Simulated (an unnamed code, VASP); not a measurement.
**Ti3AlC2: VASP beside the unnamed code**

Aim: how closely do two programs agree when they are given the same cell, functional and k mesh? The cell is taken from a series of runs on this material, whose earlier steps may have relaxed, scaled, displaced or heated it; both programs get it as it stands.

Program: the unnamed code. Level of theory: plane waves, with VASP 6.6.1 beside it; PBE. Results are calculated unless marked as measured.

### Step 1. Starting point

It takes space group P6_3/mmc (No. 194, hexagonal). The conventional cell has a = 3.072 Å, b = 3.072 Å, c = 18.730 Å, α = 90.00°, β = 90.00°, γ = 120.00°. Ti has 6 C at 2.21 Å nearest. Ti has 3 C at 2.09 Å and 3 Al at 2.88 Å nearest. Al has 6 Ti at 2.88 Å and 6 Al at 3.07 Å nearest. C has 6 Ti at 2.09 to 2.21 Å nearest. Farther neighbours are not listed.

### Step 2. VASP: relaxation of cell and atoms, PBE

The relaxed volume is the usual yardstick between codes: in a stiff, nearly cubic crystal its relative difference is about their pressure difference at one cell divided by the bulk modulus.

Lines of VASP's logs that name or quote its potential files are left out.

Contents of INCAR:

```
SYSTEM = Ti3AlC2
PREC = Accurate
ENCUT = 600
EDIFF = 1E-07
NELM = 120
ISMEAR = 0
SIGMA = 0.1
LREAL = .FALSE.
ALGO = Normal
GGA = PE
NBANDS = 59
LASPH = .TRUE.
LORBIT = 11
LWAVE = .FALSE.
LCHARG = .FALSE.
ISIF = 3
IBRION = 2
NSW = 80
EDIFFG = -0.005
GGA_COMPAT = .FALSE.
NELMIN = 4
KPAR = 2
```

Contents of POSCAR:

```
Ti3AlC2
1.0
    3.0720000000      0.0000000000      0.0000000000
   -1.5360000000      2.6604300000      0.0000000000
    0.0000000000      0.0000000000     18.7300000000
Ti Al C
6 2 4
Direct
    0.0000000000      0.0000000000      0.0000000000
    0.0000000000      0.0000000000      0.5000000000
    0.3333333333      0.6666666667      0.1290000000
    0.6666666667      0.3333333333      0.6290000000
    0.3333333333      0.6666666667      0.3710000000
    0.6666666667      0.3333333333      0.8710000000
    0.0000000000      0.0000000000      0.2500000000
    0.0000000000      0.0000000000      0.7500000000
    0.3333333333      0.6666666667      0.5701000000
    0.6666666667      0.3333333333      0.0701000000
    0.3333333333      0.6666666667      0.9299000000
    0.6666666667      0.3333333333      0.4299000000
```

Contents of KPOINTS:

```
Automatic mesh
0
Gamma
12 12 2
0 0 0
```

The projector-augmented-wave data sets are Ti_sv, Al and C (PBE family, release 64).

Run with:

```bash
> mpirun -np 2 vasp_std
```

Numbers of over 12 decimals in the logs are rounded to 6 here.

The log of the run:

```text
[banner, memory and clock lines left out]
running    2 mpi-ranks, on    1 nodes
 distrk:  each k-point on    1 cores,    2 groups
 distr:  one band on    1 cores,    1 groups

 POSCAR found type information on POSCAR TiAlC
 POSCAR found :  3 types and      12 ions
 LDA part: xc-table for (Slater+PW92), standard interpolation
 POSCAR, INCAR and KPOINTS ok, starting setup
 FFT: planning ... GRIDC
 FFT: planning ... GRID_SOFT
 FFT: planning ... GRID
 WAVECAR not read
 entering main loop
       N       E                     dE             d eps       ncg     rms          rms(c)
DAV:   1     0.136572507675E+04    0.13657E+04   -0.48477E+04  4484   0.205E+03
DAV:   2     0.102307083372E+03   -0.12634E+04   -0.12269E+04  4484   0.620E+02
DAV:   3    -0.104380462195E+03   -0.20669E+03   -0.19911E+03  6699   0.207E+02
DAV:   4    -0.126567673561E+03   -0.22187E+02   -0.22051E+02  6320   0.649E+01
DAV:   5    -0.128208319752E+03   -0.16406E+01   -0.16395E+01  7072   0.156E+01    0.396E+01
DAV:   6    -0.101544717176E+03    0.26664E+02   -0.22866E+02  6117   0.757E+01    0.124E+01
DAV:   7    -0.101420352921E+03    0.12436E+00   -0.39478E+01  6352   0.321E+01    0.944E+00
DAV:   8    -0.100760376887E+03    0.65998E+00   -0.96027E+00  6202   0.157E+01    0.585E+00
DAV:   9    -0.100673665187E+03    0.86712E-01   -0.13159E+00  6429   0.611E+00    0.183E+00
DAV:  10    -0.100658656483E+03    0.15009E-01   -0.30262E-01  7034   0.350E+00    0.904E-01
DAV:  11    -0.100668888107E+03   -0.10232E-01   -0.54299E-02  6746   0.157E+00    0.488E-01
DAV:  12    -0.100666788566E+03    0.20995E-02   -0.20165E-02  6191   0.126E+00    0.875E-02
DAV:  13    -0.100666904138E+03   -0.11557E-03   -0.15127E-03  6456   0.226E-01    0.296E-02
DAV:  14    -0.100666899151E+03    0.49872E-05   -0.14666E-04  6752   0.657E-02    0.185E-02
DAV:  15    -0.100666893495E+03    0.56565E-05   -0.42290E-05  6240   0.488E-02    0.832E-03
DAV:  16    -0.100666892351E+03    0.11432E-05   -0.94475E-06  6632   0.167E-02    0.189E-03
DAV:  17    -0.100666892404E+03   -0.52434E-07   -0.56458E-07  5272   0.621E-03
   1 F= -.10066689E+03 E0= -.10065537E+03  d E =-.100667E+03
[... from here on, the cycles between the ionic steps are left out ...]
   2 F= -.10069075E+03 E0= -.10067957E+03  d E =-.238554E-01
   3 F= -.10069941E+03 E0= -.10068816E+03  d E =-.325135E-01
   4 F= -.10070900E+03 E0= -.10069764E+03  d E =-.959348E-02
   5 F= -.10070900E+03 E0= -.10069764E+03  d E =-.959431E-02
   6 F= -.10071242E+03 E0= -.10070108E+03  d E =-.342064E-02
   7 F= -.10071350E+03 E0= -.10070217E+03  d E =-.450282E-02
   8 F= -.10071351E+03 E0= -.10070218E+03  d E =-.451111E-02
   9 F= -.10071350E+03 E0= -.10070216E+03  d E =0.132343E-04
 trial-energy change:    0.000013  1 .order    0.000008   -0.000079    0.000096
 step:   0.4585(harm=  0.5023)  dis= 0.00011  next Energy=  -100.713527 (dE=-0.160E-04)
 bond charge predicted
       N       E                     dE             d eps       ncg     rms          rms(c)
DAV:   1    -0.100713751162E+03   -0.25298E-03   -0.70481E-03  5817   0.745E-01    0.138E-01
DAV:   2    -0.100713550382E+03    0.20078E-03   -0.17943E-03  5796   0.283E-01    0.454E-02
DAV:   3    -0.100713520047E+03    0.30334E-04   -0.27821E-04  6991   0.116E-01    0.195E-02
DAV:   4    -0.100713523179E+03   -0.31316E-05   -0.11558E-04  6291   0.114E-01    0.155E-02
DAV:   5    -0.100713520788E+03    0.23911E-05   -0.41014E-05  6282   0.665E-02    0.837E-03
DAV:   6    -0.100713523465E+03   -0.26767E-05   -0.61134E-06  6561   0.140E-02    0.671E-03
DAV:   7    -0.100713526309E+03   -0.28447E-05   -0.18203E-06  5906   0.800E-03    0.168E-03
DAV:   8    -0.100713527685E+03   -0.13760E-05   -0.21843E-06  5887   0.573E-03    0.923E-04
DAV:   9    -0.100713527808E+03   -0.12272E-06   -0.17814E-07  3403   0.224E-03    0.886E-04
DAV:  10    -0.100713527958E+03   -0.14974E-06   -0.70800E-08  2548   0.171E-03    0.262E-04
DAV:  11    -0.100713527997E+03   -0.38883E-07   -0.31418E-08  2447   0.113E-03
  10 F= -.10071353E+03 E0= -.10070220E+03  d E =-.166657E-04
 curvature:  -0.26 expect dE=-0.692E-06 dE for cont linesearch -0.393E-07
 trial: gam=-0.01187 g(F)=  0.677E-06 g(S)=  0.197E-05 ort = 0.335E-05 (trialstep = 0.981E+00)
 search vector abs. value=  0.258E-05
 reached required accuracy - stopping structural energy minimisation
```

Parts of OUTCAR (step 2):

```text
ion  position               nearest neighbor table
   1  0.000  0.000  0.000-  11 2.21  10 2.21  11 2.21  10 2.21  10 2.21  11 2.21
   2  0.000  0.000  0.500-   9 2.21  12 2.21  12 2.21   9 2.21  12 2.21   9 2.21
   3  0.333  0.667  0.129-  10 2.09  10 2.09  10 2.09   7 2.88   7 2.88   7 2.88
   4  0.667  0.333  0.629-   9 2.09   9 2.09   9 2.09   8 2.88   8 2.88   8 2.88
   5  0.333  0.667  0.371-  12 2.09  12 2.09  12 2.09   7 2.88   7 2.88   7 2.88
   6  0.667  0.333  0.871-  11 2.09  11 2.09  11 2.09   8 2.88   8 2.88   8 2.88
   7  0.000  0.000  0.250-   3 2.88   5 2.88   3 2.88   5 2.88   3 2.88   5 2.88
   8  0.000  0.000  0.750-   4 2.88   6 2.88   4 2.88   6 2.88   4 2.88   6 2.88
   9  0.333  0.667  0.570-   4 2.09   4 2.09   4 2.09   2 2.21   2 2.21   2 2.21
  10  0.667  0.333  0.070-   3 2.09   3 2.09   3 2.09   1 2.21   1 2.21   1 2.21
  11  0.333  0.667  0.930-   6 2.09   6 2.09   6 2.09   1 2.21   1 2.21   1 2.21
  12  0.667  0.333  0.430-   5 2.09   5 2.09   5 2.09   2 2.21   2 2.21   2 2.21

  LATTYP: Found a hexagonal cell.
 ALAT       =     3.0720000000
 C/A-ratio  =     6.0970052083

 Subroutine GETGRP returns: Found 24 space group operations
 (whereof 12 operations were pure point group operations)

The static configuration has the point symmetry D_3d.
 The point group associated with its full space group is D_6h.

 Found     38 irreducible k-points:

   k-points           NKPTS =     38   k-points in BZ     NKDIM =     38   number of bands    NBANDS=     59

   dimension x,y,z NGX =    28 NGY =   28 NGZ =  150
   dimension x,y,z NGXF=    56 NGYF=   56 NGZF=  300

   ENCUT  =  600.0 eV  44.10 Ry    6.64 a.u.   6.14  6.14 37.41*2*pi/ulx,y,z

   NELECT =      94.0000    total number of electrons

 k-points in reciprocal lattice and weights: Automatic mesh
   0.00000000  0.00000000  0.00000000       0.003
   0.08333333  0.00000000  0.00000000       0.021
   0.16666667  0.00000000  0.00000000       0.021
   0.25000000  0.00000000  0.00000000       0.021
   0.33333333  0.00000000  0.00000000       0.021
   0.41666667  0.00000000  0.00000000       0.021
   0.50000000  0.00000000  0.00000000       0.010
   0.08333333  0.08333333  0.00000000       0.021
   0.16666667  0.08333333  0.00000000       0.042
[...]
0.33333333  0.25000000  0.50000000       0.042
   0.33333333  0.33333333  0.50000000       0.007

 average (electrostatic) potential at core
       1 -72.3333       2 -72.3333       3 -72.2690       4 -72.2690       5 -72.2690
       6 -72.2690       7 -71.4135       8 -71.4135       9 -45.4997      10 -45.4997
      11 -45.4997      12 -45.4997

 E-fermi :   8.3180

 k-point     1 :       0.0000    0.0000    0.0000
  band No.  band energies     occupation
    ...
     40       6.8488      2.00000
     41       6.8488      2.00000
     42       6.8531      2.00000
     43       6.8531      2.00000
     44       7.2475      2.00000
     45       8.9487      0.00000
     46       9.0381      0.00000
     47       9.0381      0.00000
     48       9.0471      0.00000
     49       9.0471      0.00000
    ...

 k-point     2 :       0.0833    0.0000    0.0000
  band No.  band energies     occupation
    ...
     40       6.5663      2.00000
     41       6.8200      2.00000
     42       6.8238      2.00000
     43       6.9227      2.00000
     44       7.2595      2.00000
     45       8.8335      0.00000
     46       8.8593      0.00000
     47       8.9487      0.00000
     48       9.1257      0.00000
     49       9.1276      0.00000
    ...

 k-point     3 :       0.1667    0.0000    0.0000
  band No.  band energies     occupation
    ...
     42       6.7387      2.00000
     43       6.9602      2.00000
     44       7.2838      2.00000
     45       8.3356      0.80357
     46       8.3615      0.53853
     47       8.8461      0.00000
     48       9.1783      0.00000
     49       9.2886      0.00000
     50       9.3809      0.00000
     51       9.4045      0.00000
    ...

  Total       -0.0117929     -0.0117929      0.0145919     -0.0000000      0.0000000     -0.0000000
  in kB       -0.1233477     -0.1233477      0.1526240     -0.0000000      0.0000000     -0.0000000
  external PRESSURE =      -0.0313572 kB  Pullay stress =       0.0000000 kB

  energy-cutoff  :      600.00
  volume of cell :      153.18
      direct lattice vectors                 reciprocal lattice vectors
     3.079110878 -0.000000000  0.000000000     0.324769078  0.187505517  0.000000000
    -1.539555439  2.666588200 -0.000000000     0.000000000  0.375011035  0.000000000
    -0.000000000 -0.000000000 18.656036360    -0.000000000  0.000000000  0.053601954

 POSITION                                       TOTAL-FORCE (eV/Angst)
 -----------------------------------------------------------------------------------
      0.00000     -0.00000      0.00000        -0.000000     -0.000000      0.000000
      0.00000     -0.00000      9.32802        -0.000000     -0.000000      0.000000
     -0.00000      1.77773      2.36835         0.000000     -0.000000      0.000898
      1.53956      0.88886     11.69637        -0.000000      0.000000      0.000898
     -0.00000      1.77773      6.95967         0.000000     -0.000000     -0.000898
      1.53956      0.88886     16.28769        -0.000000      0.000000     -0.000898
      0.00000     -0.00000      4.66401        -0.000000      0.000000     -0.000000
      0.00000     -0.00000     13.99203        -0.000000     -0.000000      0.000000
     -0.00000      1.77773     10.62184        -0.000000     -0.000000      0.001645
      1.53956      0.88886      1.29382         0.000000      0.000000      0.001645
     -0.00000      1.77773     17.36221        -0.000000     -0.000000     -0.001645
      1.53956      0.88886      8.03420         0.000000     -0.000000     -0.001645
 -----------------------------------------------------------------------------------
    total drift:                                0.000000     -0.000000      0.000000

  FREE ENERGIE OF THE ION-ELECTRON SYSTEM (eV)
  ---------------------------------------------------
  free  energy   TOTEN  =      -100.7135279967 eV

  energy  without entropy=     -100.6908636777  energy(sigma->0) =     -100.70219584

 reached required accuracy - stopping structural energy minimisation

 total charge
# of ion       s       p       d       tot
------------------------------------------
    1        2.193   6.239   1.935  10.367
    2        2.193   6.239   1.935  10.367
    3        2.205   6.207   1.954  10.366
    4        2.205   6.207   1.954  10.366
    5        2.205   6.207   1.954  10.366
    6        2.205   6.207   1.954  10.366
    7        0.433   0.353   0.000   0.787
    8        0.433   0.353   0.000   0.787
    9        0.895   1.534   0.000   2.429
   10        0.895   1.534   0.000   2.429
   11        0.895   1.534   0.000   2.429
   12        0.895   1.534   0.000   2.429
--------------------------------------------------
tot         17.651  44.149  11.687  73.487

[... 3 further parts left out ...]
```

(Part 1 of 2 ends here.)

[Lines on the potential files, build, host, timing and source positions are cut from VASP's logs without a mark.]

[Logs are printed without paths, hosts, clocks, repeated set-up lines and the standing remarks that a program may print on its own settings, such as how far it seeks lower states.]

[Hosts, paths, dates, database ids (printed as entryN), source tags and the programs' standing remarks are cut or masked in the printed files.]

[VASP runs that did not converge can be left out without a line of their own.]
